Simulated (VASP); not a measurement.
# Al17N16 (a cell with a defect) in VASP: further runs

Runs on Al17N16 (a cell with a defect). Level: PBE. Tasks: single point.

Everything below comes from runs of VASP 6.6.1. Logs are shortened: lines on timing, memory, paths and dates and some standing lists are left out, and cuts for length are marked.

## 1. The cell of the first run

The cell holds a defect, 33 atoms: a = 6.260 Å, b = 6.260 Å, c = 10.035 Å, α = 90.00°, β = 90.00°, γ = 120.00°.

## 2. Single point, PBE

File INCAR:

```
SYSTEM = Al17N16
PREC = Accurate ; ENCUT = 520
EDIFF = 1E-6 ; ISMEAR = -1
SIGMA = 0.01 ; LREAL = Auto
LASPH = .True. ; NELM = 120
ALGO = Normal ; ISIF = 2
LWAVE = .False. ; LCHARG = .True.
GGA = PE ; LELF = .True.
LVHAR = .True. ; NBANDS = 88
NELECT = 130.0 ; GGA_COMPAT = .False.
```

File KPOINTS:

```
Automatic mesh
0
Gamma
  1 1 1
  0.25 0.25 0.25
```

File POSCAR:

```
Al17N16
1.0
    6.2595139092      0.0000000618      0.0000000000
   -3.1297570081      5.4208980298      0.0000000000
    0.0000000000      0.0000000000     10.0348065900
Al N
17 16
Direct
    0.3347533351      0.1697310500      0.2306956773
    0.1761698181      0.3479309056      0.5099974676
    0.3378302749      0.1699400219      0.7537559627
    0.1668104829      0.3358213994      0.9968781412
    0.3351912724      0.6718718783      0.2412178393
    0.1822985931      0.8179081594      0.5244514736
    0.3300224644      0.6582977594      0.7575578632
    0.1774475670      0.8372612591      0.9864804137
    0.8328770071      0.1683859534      0.2313978748
    0.6677320550      0.3297533389      0.5035734006
    0.8340654114      0.1698926590      0.7531542314
    0.6670597030      0.3348270782      0.9953204913
    0.8454613431      0.6956307927      0.1969534330
    0.6379414298      0.8151266450      0.5238166026
    0.8327366508      0.6626072970      0.7505612118
    0.6588652789      0.8378825024      0.9852384598
   -0.0185444428     -0.0390706234      0.3786599392
    0.3217799961      0.1544670341      0.4462515973
    0.1727907214      0.3456300563      0.1828480691
    0.3353077868      0.1743051884      0.9391729768
    0.1680320950      0.3304805595      0.6926257228
    0.3328050361      0.6649891733      0.4391837881
    0.1903446315      0.8383465761      0.1701690880
    0.3275576356      0.6598975585      0.9361980116
    0.1750378143      0.8326395546      0.7048839791
    0.8325049474      0.1535721287      0.4440777827
    0.6740145252      0.3459578773      0.1869268898
    0.8352339376      0.1749162718      0.9380588998
    0.6661163876      0.3274440975      0.6927491479
    0.8398754987      0.6746653913      0.4803773254
    0.6473790395      0.8390902350      0.1678113625
    0.8338274786      0.6718826999      0.9417719562
    0.6626613954      0.8314804213      0.7040985394
```

Potentials or basis: VASP PAW PBE potentials, release 64 (Al, N).

Launch:

```console
> cat potpaw_PBE.64/Al/POTCAR potpaw_PBE.64/N/POTCAR > POTCAR
> mpirun -np 1 vasp_std > vasp.out
```

OUTCAR:

```text
SYSTEM = Al17N16
   PREC = Accurate
   ENCUT = 520
   EDIFF = 1E-6
   ISMEAR = -1
   LREAL = Auto
   LASPH = .True.
   NELM = 120
   ISIF = 2
   GGA = PE
   NELECT = 130.0

 ion  position               nearest neighbor table
   1  0.335  0.170  0.231-  27 1.89  19 1.89  23 1.90  18 2.16  17 2.43   4 2.96  12 2.97  13 3.04
                             8 3.04   5 3.12   9 3.12   9 3.14   5 3.14  13 3.26  10 3.28   2 3.35
   2  0.176  0.348  0.510-  21 1.84  22 1.86  18 1.95  26 1.98  17 2.48  14 2.91   6 2.93   7 3.00
                             3 3.06  11 3.07  10 3.13  10 3.14   5 3.22   6 3.34   1 3.35  14 3.36
   3  0.338  0.170  0.754-  20 1.86  29 1.88  21 1.89  25 1.89   8 2.95   6 2.99  12 3.01   4 3.05
                             2 3.06   7 3.08  10 3.08  15 3.09  11 3.11  11 3.15  15 3.17   7 3.18
   4  0.167  0.336  0.997-  24 1.86  19 1.87  20 1.88  28 1.89   1 2.96   9 2.97   7 2.97  11 3.04
                             3 3.05   5 3.05   8 3.11  16 3.11  12 3.13  12 3.13  16 3.15   8 3.16
   5  0.335  0.672  0.241-  23 1.83  31 1.85  19 1.86  22 1.99   4 3.05   8 3.10  16 3.11   9 3.11
                             1 3.12   1 3.14   9 3.15  13 3.15  13 3.17   2 3.22   6 3.27  14 3.28
   6  0.182  0.818  0.524-  25 1.81  22 1.85  30 1.92  18 1.99  17 2.38  14 2.86   7 2.87   2 2.93
                            15 2.96   3 2.99  10 3.13  10 3.15   5 3.27   2 3.34
   7  0.330  0.658  0.758-  24 1.79  25 1.86  33 1.88  21 1.89   6 2.87  14 2.88  16 2.90   8 2.92
                             4 2.97   2 3.00  11 3.08   3 3.08  15 3.13  15 3.13   3 3.18  11 3.18
   8  0.177  0.837  0.986-  23 1.84  24 1.85  20 1.89  32 1.92  13 2.78   7 2.92   3 2.95  16 3.01
                            15 3.02   1 3.04  12 3.09   5 3.10   4 3.11   4 3.16  12 3.17  16 3.25
   9  0.833  0.168  0.231-  27 1.88  31 1.90  19 1.91  26 2.14  17 2.44   4 2.97  12 2.98  13 3.02
                            16 3.05   5 3.11   1 3.12   1 3.14   5 3.15  10 3.25  13 3.28   2 3.36
  10  0.668  0.330  0.504-  30 1.88  29 1.90  26 1.94  18 1.96  15 3.07  11 3.07   3 3.08   2 3.13
                             6 3.13   2 3.14  14 3.14  14 3.14   6 3.15   9 3.25   1 3.28
  11  0.834  0.170  0.753-  28 1.86  29 1.87  33 1.90  21 1.91  16 2.94  14 3.00  12 3.02   4 3.04
                             2 3.07  10 3.07   7 3.08  15 3.09   3 3.11   3 3.15  15 3.17   7 3.18
  12  0.667  0.335  0.995-  28 1.87  20 1.88  32 1.90  27 1.92  13 2.81   1 2.97   9 2.98   3 3.01
                            11 3.02  15 3.03  16 3.09   8 3.09   4 3.13   4 3.13   8 3.17  16 3.18
  13  0.845  0.696  0.197-  31 1.88  23 1.90  27 1.90  17 2.32  32 2.56  16 2.78   8 2.78  12 2.81
                             9 3.02   1 3.04   5 3.15   5 3.17   1 3.26   9 3.28
  14  0.638  0.815  0.524-  33 1.81  22 1.86  30 1.92  26 2.01  17 2.37   6 2.86   7 2.88   2 2.91
                            15 2.96  11 3.00  10 3.14  10 3.14   5 3.28   2 3.36
  15  0.833  0.663  0.751-  33 1.90  29 1.91  25 1.91  32 1.92  14 2.96   6 2.96   8 3.02  16 3.02
                            12 3.03  10 3.07  11 3.09   3 3.09   7 3.13   7 3.13   3 3.17  11 3.17
  16  0.659  0.838  0.985-  31 1.83  24 1.86  28 1.89  32 1.90  13 2.78   7 2.90  11 2.94   8 3.01
                            15 3.02   9 3.05  12 3.09   5 3.11   4 3.11   4 3.15  12 3.18   8 3.25
  17  0.981  0.961  0.379-  30 1.86  26 1.97  18 1.97  13 2.32  14 2.37   6 2.38   1 2.43   9 2.44
                             2 2.48
  18  0.322  0.154  0.446-   2 1.95  10 1.96  17 1.97   6 1.99   1 2.16
  19  0.173  0.346  0.183-   5 1.86   4 1.87   1 1.89   9 1.91
  20  0.335  0.174  0.939-   3 1.86   4 1.88  12 1.88   8 1.89
  21  0.168  0.330  0.693-   2 1.84   7 1.89   3 1.89  11 1.91
  22  0.333  0.665  0.439-   6 1.85  14 1.86   2 1.86   5 1.99
  23  0.190  0.838  0.170-   5 1.83   8 1.84  13 1.90   1 1.90
  24  0.328  0.660  0.936-   7 1.79   8 1.85   4 1.86  16 1.86
  25  0.175  0.833  0.705-   6 1.81   7 1.86   3 1.89  15 1.91
  26  0.833  0.154  0.444-  10 1.94  17 1.97   2 1.98  14 2.01   9 2.14
[... 42 lines left out ...]
   TEBEG  =    0.0;   TEEND  =   0.0 temperature during run
   PSTRESS=    0.0 pullay stress
   NELECT =     130.0000    total number of electrons
   NUPDOWN=      -1.0000    fix difference up-down
   EMIN   =  10.00;   EMAX   =-10.00  energy-range for DOS
   EFERMI =   0.00;   METHOD = LEGACY
   ISMEAR =    -1;   SIGMA  =   0.01  broadening in eV -4-tet -1-fermi 0-gaus
   EFERMI_NEDOS =   21; number of points for ismear=-14 and -15
   IALGO  =     38    algorithm
   IMIX   =      4    mixing-type and parameters
     AMIX     =   0.40;   BMIX     =  1.00
     AMIX_MAG =   1.60;   BMIX_MAG =  1.00
  volume/ion in A,a.u.               =      10.32        69.63
  Fermi-wavevector in a.u.,A,eV,Ry     =   1.187633  2.244301 19.190645  1.410473
  Thomas-Fermi vector in A             =   2.323780
   LORBIT       =      0    0 simple, 1 ext, 2 COOP (PROOUT), +10 PAW based schemes
   GGA     = PE    functional components
   LHFCALC =     F    Hartree Fock is set to
   AEXX    =    0.0000 exact exchange contribution
   IVDW    =     0    specifies the selected vdW correction
   LEPSILON=     F    determine dielectric tensor
   LRPA    =     F    only Hartree local field effects (RPA)
 non-spin polarized calculation
  energy-cutoff  :      520.00
  volume of cell :      340.50
 maximum number of plane-waves:      9148
 NGX is ok and might be reduce to    48
   NGX = 23   NGY = 23   NGZ = 37

 number of electron     130.0000004 magnetization

 Free energy of the ion-electron system (eV)
  ---------------------------------------------------
  ext. energy  EPLUGINS =         0.00000000
  ---------------------------------------------------
  free energy    TOTEN  =      -245.23500481 eV

  energy without entropy =     -245.23500481  energy(sigma->0) =     -245.23500481

 E-fermi :  10.0623     XC(G=0): -10.9650

 val. band max:        9.7560668765   @ k =   0.5000  -0.2500   0.2500
 cond. band min:      11.3714714291   @ k =   0.2500   0.2500   0.2500
 fundamental gap:      1.6154045526
 Fermi energy:        10.0623137340

 k-point     1 :       0.2500    0.2500    0.2500
  band No.  band energies     occupation
      1      -8.5553      2.00000
      2      -8.0183      2.00000
      3      -7.8515      2.00000
      4      -7.7686      2.00000
      5      -7.3704      2.00000
      6      -7.3486      2.00000
[... 469 lines left out ...]
     76      13.2764      0.00000
     77      13.4548      0.00000
 [bands above 77 left out]

------------------------ aborting loop because EDIFF is reached ----------------------------------------

  FORCE on cell =-STRESS in cart. coord.  units (eV):
  Direction    XX          YY          ZZ          XY          YZ          ZX
  --------------------------------------------------------------------------------------
  -------------------------------------------------------------------------------------
  Total        5.2144817     -2.1985708     32.2240083     -1.5017187     -1.9996567      0.1494522
  in kB       24.5358368    -10.3449924    151.6244669     -7.0660760     -9.4090368      0.7032212
  external PRESSURE =      55.2717704 kB  Pullay stress =       0.0000000 kB

 VOLUME and BASIS-vectors are now :
 -----------------------------------------------------------------------------
  energy-cutoff  :      520.00
  volume of cell :      340.50
      direct lattice vectors                 reciprocal lattice vectors
     6.259513909  0.000000062  0.000000000     0.159756813  0.092235641  0.000000000
    -3.129757008  5.420898030  0.000000000    -0.000000002  0.184471279  0.000000000
     0.000000000  0.000000000 10.034806590     0.000000000  0.000000000  0.099653141

 POSITION                                       TOTAL-FORCE (eV/Angst)
 -----------------------------------------------------------------------------------
      1.56418      0.92009      2.31499         0.098595     -0.073597     -0.004699
      0.01380      1.88610      5.11773        -0.131480      0.013418     -0.020056
      1.58278      0.92123      7.56380         0.114718     -0.054646      0.010645
     -0.00689      1.82045     10.00348        -0.070862      0.081348      0.000439
     -0.00466      3.64215      2.42057         0.112414     -0.094892      0.002501
     -1.41875      4.43380      5.26277        -0.038314      0.018474      0.016832
[... 25 lines left out ...]
      3.11653      3.64221      9.45050         0.190374     -0.137834     -0.038505
      1.54561      4.50737      7.06549        -0.178580      0.147152      0.080811
 -----------------------------------------------------------------------------------
    total drift:                               -0.006100      0.013187     -0.004327

  FREE ENERGIE OF THE ION-ELECTRON SYSTEM (eV)
  ---------------------------------------------------
  free  energy   TOTEN  =      -245.2350048101 eV

  energy  without entropy=     -245.2350048101  energy(sigma->0) =     -245.23500481
```

Wall time 3.7 min (1 thread of Intel Xeon 6975P-C (Granite Rapids), shared host); peak memory 0.47 GiB.

Results:

```
Free energy   : -245.2350 eV
Largest force : 0.285 eV/Å
```

Forces on the atoms (eV/Å):
```
Al   0.099 -0.074 -0.005
Al  -0.131  0.013 -0.020
Al   0.115 -0.055  0.011
Al  -0.071  0.081  0.000
Al   0.112 -0.095  0.003
Al  -0.038  0.018  0.017
Al   0.138 -0.061 -0.022
Al  -0.153  0.078  0.045
Al   0.154 -0.084  0.019
Al  -0.119  0.080  0.003
Al   0.121 -0.103 -0.021
Al  -0.131  0.088 -0.001
Al   0.146 -0.059  0.018
Al  -0.061  0.062 -0.019
Al   0.094 -0.062  0.001
Al  -0.105  0.025 -0.040
Al   0.035  0.076  0.016
N    0.092 -0.003 -0.097
N   -0.078  0.103  0.079
N    0.164 -0.093 -0.028
N   -0.187  0.123  0.007
N    0.110 -0.064  0.059
N   -0.138  0.054 -0.244
N    0.196 -0.049  0.042
N   -0.179  0.095 -0.036
N    0.123  0.026  0.182
N   -0.192  0.102  0.022
N    0.165 -0.123  0.046
N   -0.145  0.080 -0.041
N   -0.024 -0.191 -0.055
N   -0.123 -0.001  0.017
N    0.190 -0.138 -0.039
N   -0.179  0.147  0.081
```

Levels at points of the mesh, in eV from the Fermi level:
| k point | band 62 | band 63 | band 64 | band 65 | band 66 | band 67 | band 68 | band 69 |
| --- | --- | --- | --- | --- | --- | --- | --- | --- |
| (0.25, 0.25, 0.25) | -4.26 | -4.16 | -3.93 | -0.44 | 1.31 | 1.65 | 1.71 | 1.99 |

Caveat: the k points lie up to 0.58 Å⁻¹ apart; the cell carries a net charge on a neutralising background, which shifts energy and pressure; the cell is charged against a uniform background, so pressure and absolute levels hang on convention.

## 3. Single point, PBE

File INCAR:

```
PREC = Accurate
ENCUT = 520
EDIFF = 1E-6
ISMEAR = -1
SIGMA = 0.01
LREAL = Auto
LASPH = T
NELM = 120
ALGO = Normal
ISIF = 2
LWAVE = F
LCHARG = T
GGA = PE
LELF = T
LVHAR = T
NELECT = 130.0
NBANDS = 88
GGA_COMPAT = F
```

KPOINTS is that of step 2.

File POSCAR:

```
Al17N16
1.0
    6.2595139100      0.0000000600      0.0000000000
   -3.1297570100      5.4208980300      0.0000000000
    0.0000000000      0.0000000000     10.0348065900
Al N
17 16
Direct
    0.3491109549      0.1765427511      0.2606818813
    0.1708813758      0.3380963589      0.5041532584
    0.3370668646      0.1671843181      0.7470894562
    0.1707825226      0.3346770040      0.9812394923
    0.3308326584      0.6681307578      0.2540757090
    0.1708849337      0.8343154060      0.5035179728
    0.3357674246      0.6672885602      0.7459618636
    0.1691688391      0.8334117404      0.9818467359
    0.8189756452      0.1824128257      0.2747454488
    0.6596011127      0.3303969467      0.5079314050
    0.8382999249      0.1776945853      0.7372115220
    0.6728443616      0.3352615463      0.9917489652
    0.8161020487      0.6382934555      0.2742455236
    0.6635858194      0.8330084963      0.5013814576
    0.8389079178      0.6591404920      0.7357692508
    0.6963243066      0.8452710854      0.9478397970
   -0.0370449319     -0.0179389593      0.1291990354
    0.3316476684      0.1684547916      0.4432585816
    0.1555783674      0.3221188920      0.1968858094
    0.3469591462      0.1731979578      0.9329911227
    0.1752917114      0.3355960005      0.6896021520
    0.3286068425      0.6664799113      0.4432186978
    0.1546845600      0.8327129997      0.1949080029
    0.3466341349      0.6741207457      0.9375436604
    0.1759641898      0.8354359884      0.6884595953
    0.8335462737      0.1750062092      0.4551397290
    0.6660148957      0.3330398789      0.1896891366
    0.8390881894      0.1901585150      0.9209648217
    0.6612878091      0.3278921773      0.6865871717
    0.8323591167      0.6631584470      0.4544974309
    0.6755455480      0.8399703009      0.2298812516
    0.8398165966      0.6473323787      0.9183282864
    0.6728978022      0.8341134387      0.6923762152
```

Potentials or basis: VASP PAW PBE potentials, release 64 (Al, N).

Launch:

```console
> cat potpaw_PBE.64/Al/POTCAR potpaw_PBE.64/N/POTCAR > POTCAR
> mpirun -np 1 vasp_std > vasp.out
```

Wall time 4 min (1 thread of Intel Xeon 6975P-C (Granite Rapids), shared host); peak memory 0.46 GiB.

It converged, with:

```yaml
Free_energy: -245.2352 eV
Largest_force: 0.299 eV/Å
```

Forces in eV/Å, atoms in the order of the input:
```
Al   0.087 -0.102 -0.019
Al  -0.107  0.074  0.020
Al   0.102 -0.023  0.008
Al  -0.118  0.053 -0.019
Al   0.137 -0.072 -0.004
Al  -0.149  0.056 -0.008
Al   0.147 -0.070 -0.008
Al  -0.137  0.087  0.006
Al   0.024 -0.030  0.011
Al  -0.123  0.087 -0.010
Al   0.155 -0.100  0.050
Al  -0.149  0.050  0.001
Al   0.077 -0.029 -0.031
Al  -0.111  0.051 -0.004
Al   0.074 -0.075 -0.037
Al  -0.126  0.100  0.018
Al   0.041  0.067  0.013
N    0.200 -0.105  0.001
N   -0.041  0.076 -0.097
N    0.131 -0.016  0.088
N   -0.166  0.093 -0.024
N    0.151 -0.084 -0.045
N   -0.042  0.129  0.174
N    0.187 -0.115  0.021
N   -0.196  0.082  0.047
N    0.172 -0.101 -0.029
N   -0.113  0.065  0.062
N    0.130 -0.098 -0.251
N   -0.146  0.148  0.037
N    0.225 -0.088  0.080
N   -0.155 -0.109 -0.037
N    0.057 -0.095  0.024
N   -0.216  0.093 -0.037
```

Levels at points of the mesh, in eV from the Fermi level:
| k point | band 63 | band 64 | band 65 | band 66 | band 67 | band 68 |
| --- | --- | --- | --- | --- | --- | --- |
| (0.25, 0.25, 0.25) | -4.14 | -3.90 | -0.41 | 1.34 | 1.68 | 1.73 |

Caveat: the k points lie up to 0.58 Å⁻¹ apart; the cell carries a net charge on a neutralising background, which shifts energy and pressure; the cell is charged against a uniform background, so pressure and absolute levels hang on convention.

## 4. Single point, PBE

File INCAR:

```
SYSTEM = Al17N16
PREC     = Accurate       ! precision mode
ENCUT    = 520            ! plane-wave cutoff, eV
EDIFF    = 1E-6           ! SCF threshold, eV
ISMEAR   = -1             ! smearing method
SIGMA    = 0.01           ! smearing width, eV
LREAL    = Auto         
LASPH    = .TRUE.         ! aspherical terms in the spheres
NELM     = 120            ! most SCF steps
ALGO     = Normal         ! electronic algorithm
ISIF     = 2              ! what is computed and relaxed
LWAVE    = .FALSE.        ! write WAVECAR
LCHARG   = .TRUE.         ! write CHGCAR
GGA      = PE             ! functional
LELF     = .TRUE.         ! ELF
LVHAR    = .TRUE.       
NBANDS   = 88             ! bands
NELECT   = 130.0        
GGA_COMPAT= .FALSE.
```

KPOINTS is that of step 3.

File POSCAR:

```
Al17N16
1.0
    6.2595139100      0.0000000600      0.0000000000
   -3.1297570100      5.4208980300      0.0000000000
    0.0000000000      0.0000000000     10.0348065900
Al N
17 16
Direct
    0.3347533254      0.1697310989      0.2306957268
    0.1761697830      0.3479309109      0.5099974727
    0.3378302636      0.1699401049      0.7537559326
    0.1668104969      0.3358214783      0.9968781072
    0.3351913221      0.6718718854      0.2412178031
    0.1822986515      0.8179082072      0.5244514633
    0.3300224314      0.6582977508      0.7575578993
    0.1774475393      0.8372612737      0.9864803981
    0.8328769799      0.1683859289      0.2313978829
    0.6677319886      0.3297532900      0.5035734326
    0.8340653785      0.1698926903      0.7531542270
    0.6670596428      0.3348269881      0.9953205286
    0.8454614258      0.6956308583      0.1969534721
    0.6379413996      0.8151265597      0.5238165731
    0.8327367133      0.6626073632      0.7505612522
    0.6588653527      0.8378825677      0.9852384210
   -0.0185445126     -0.0390706480      0.3786599140
    0.3217799780      0.1544670230      0.4462515505
    0.1727907203      0.3456300007      0.1828480682
    0.3353078377      0.1743052488      0.9391729592
    0.1680319939      0.3304804813      0.6926257061
    0.3328050443      0.6649892619      0.4391837511
    0.1903446352      0.8383465181      0.1701690994
    0.3275576684      0.6598974857      0.9361980140
    0.1750377781      0.8326395303      0.7048839394
    0.8325049803      0.1535721472      0.4440778166
    0.6740144542      0.3459578006      0.1869268713
    0.8352339042      0.1749162122      0.9380589367
    0.6661163247      0.3274440785      0.6927491763
    0.8398755265      0.6746653284      0.4803773702
    0.6473791433      0.8390903013      0.1678114057
    0.8338274928      0.6718827637      0.9417719131
    0.6626615034      0.8314804918      0.7040985730
```

Launch:

```console
> cat potpaw_PBE.64/Al/POTCAR potpaw_PBE.64/N/POTCAR > POTCAR
> mpirun -np 1 vasp_std > vasp.out
```

Wall time 3.3 min (1 thread of Intel Xeon 6975P-C (Granite Rapids), shared host); peak memory 0.47 GiB.

Results (log left out):

```
Free energy   : -245.2350 eV
Largest force : 0.285 eV/Å
```

Forces in eV/Å, atoms in the order of the input:
```
Al   0.099 -0.074 -0.005
Al  -0.131  0.013 -0.020
Al   0.115 -0.055  0.011
Al  -0.071  0.081  0.000
Al   0.112 -0.095  0.003
Al  -0.038  0.018  0.017
Al   0.138 -0.061 -0.022
Al  -0.153  0.078  0.045
Al   0.154 -0.083  0.019
Al  -0.119  0.080  0.003
Al   0.121 -0.103 -0.021
Al  -0.131  0.088 -0.001
Al   0.146 -0.059  0.018
Al  -0.061  0.062 -0.019
Al   0.094 -0.062  0.001
Al  -0.105  0.025 -0.040
Al   0.035  0.076  0.016
N    0.092 -0.003 -0.097
N   -0.078  0.103  0.079
N    0.164 -0.093 -0.028
N   -0.187  0.123  0.007
N    0.110 -0.064  0.059
N   -0.138  0.054 -0.244
N    0.196 -0.049  0.042
N   -0.179  0.095 -0.036
N    0.123  0.026  0.182
N   -0.192  0.102  0.022
N    0.165 -0.123  0.046
N   -0.145  0.080 -0.041
N   -0.024 -0.191 -0.055
N   -0.123 -0.001  0.017
N    0.190 -0.138 -0.038
N   -0.179  0.147  0.081
```

Levels at points of the mesh, in eV from the Fermi level:
```csv
k point,band 62,band 63,band 64,band 65,band 66,band 67,band 68,band 69
"(0.25, 0.25, 0.25)",-4.26,-4.16,-3.93,-0.44,1.31,1.65,1.71,1.99
```

Caveat: the k points lie up to 0.58 Å⁻¹ apart; the cell carries a net charge on a neutralising background, which shifts energy and pressure; the cell is charged against a uniform background, so pressure and absolute levels hang on convention.
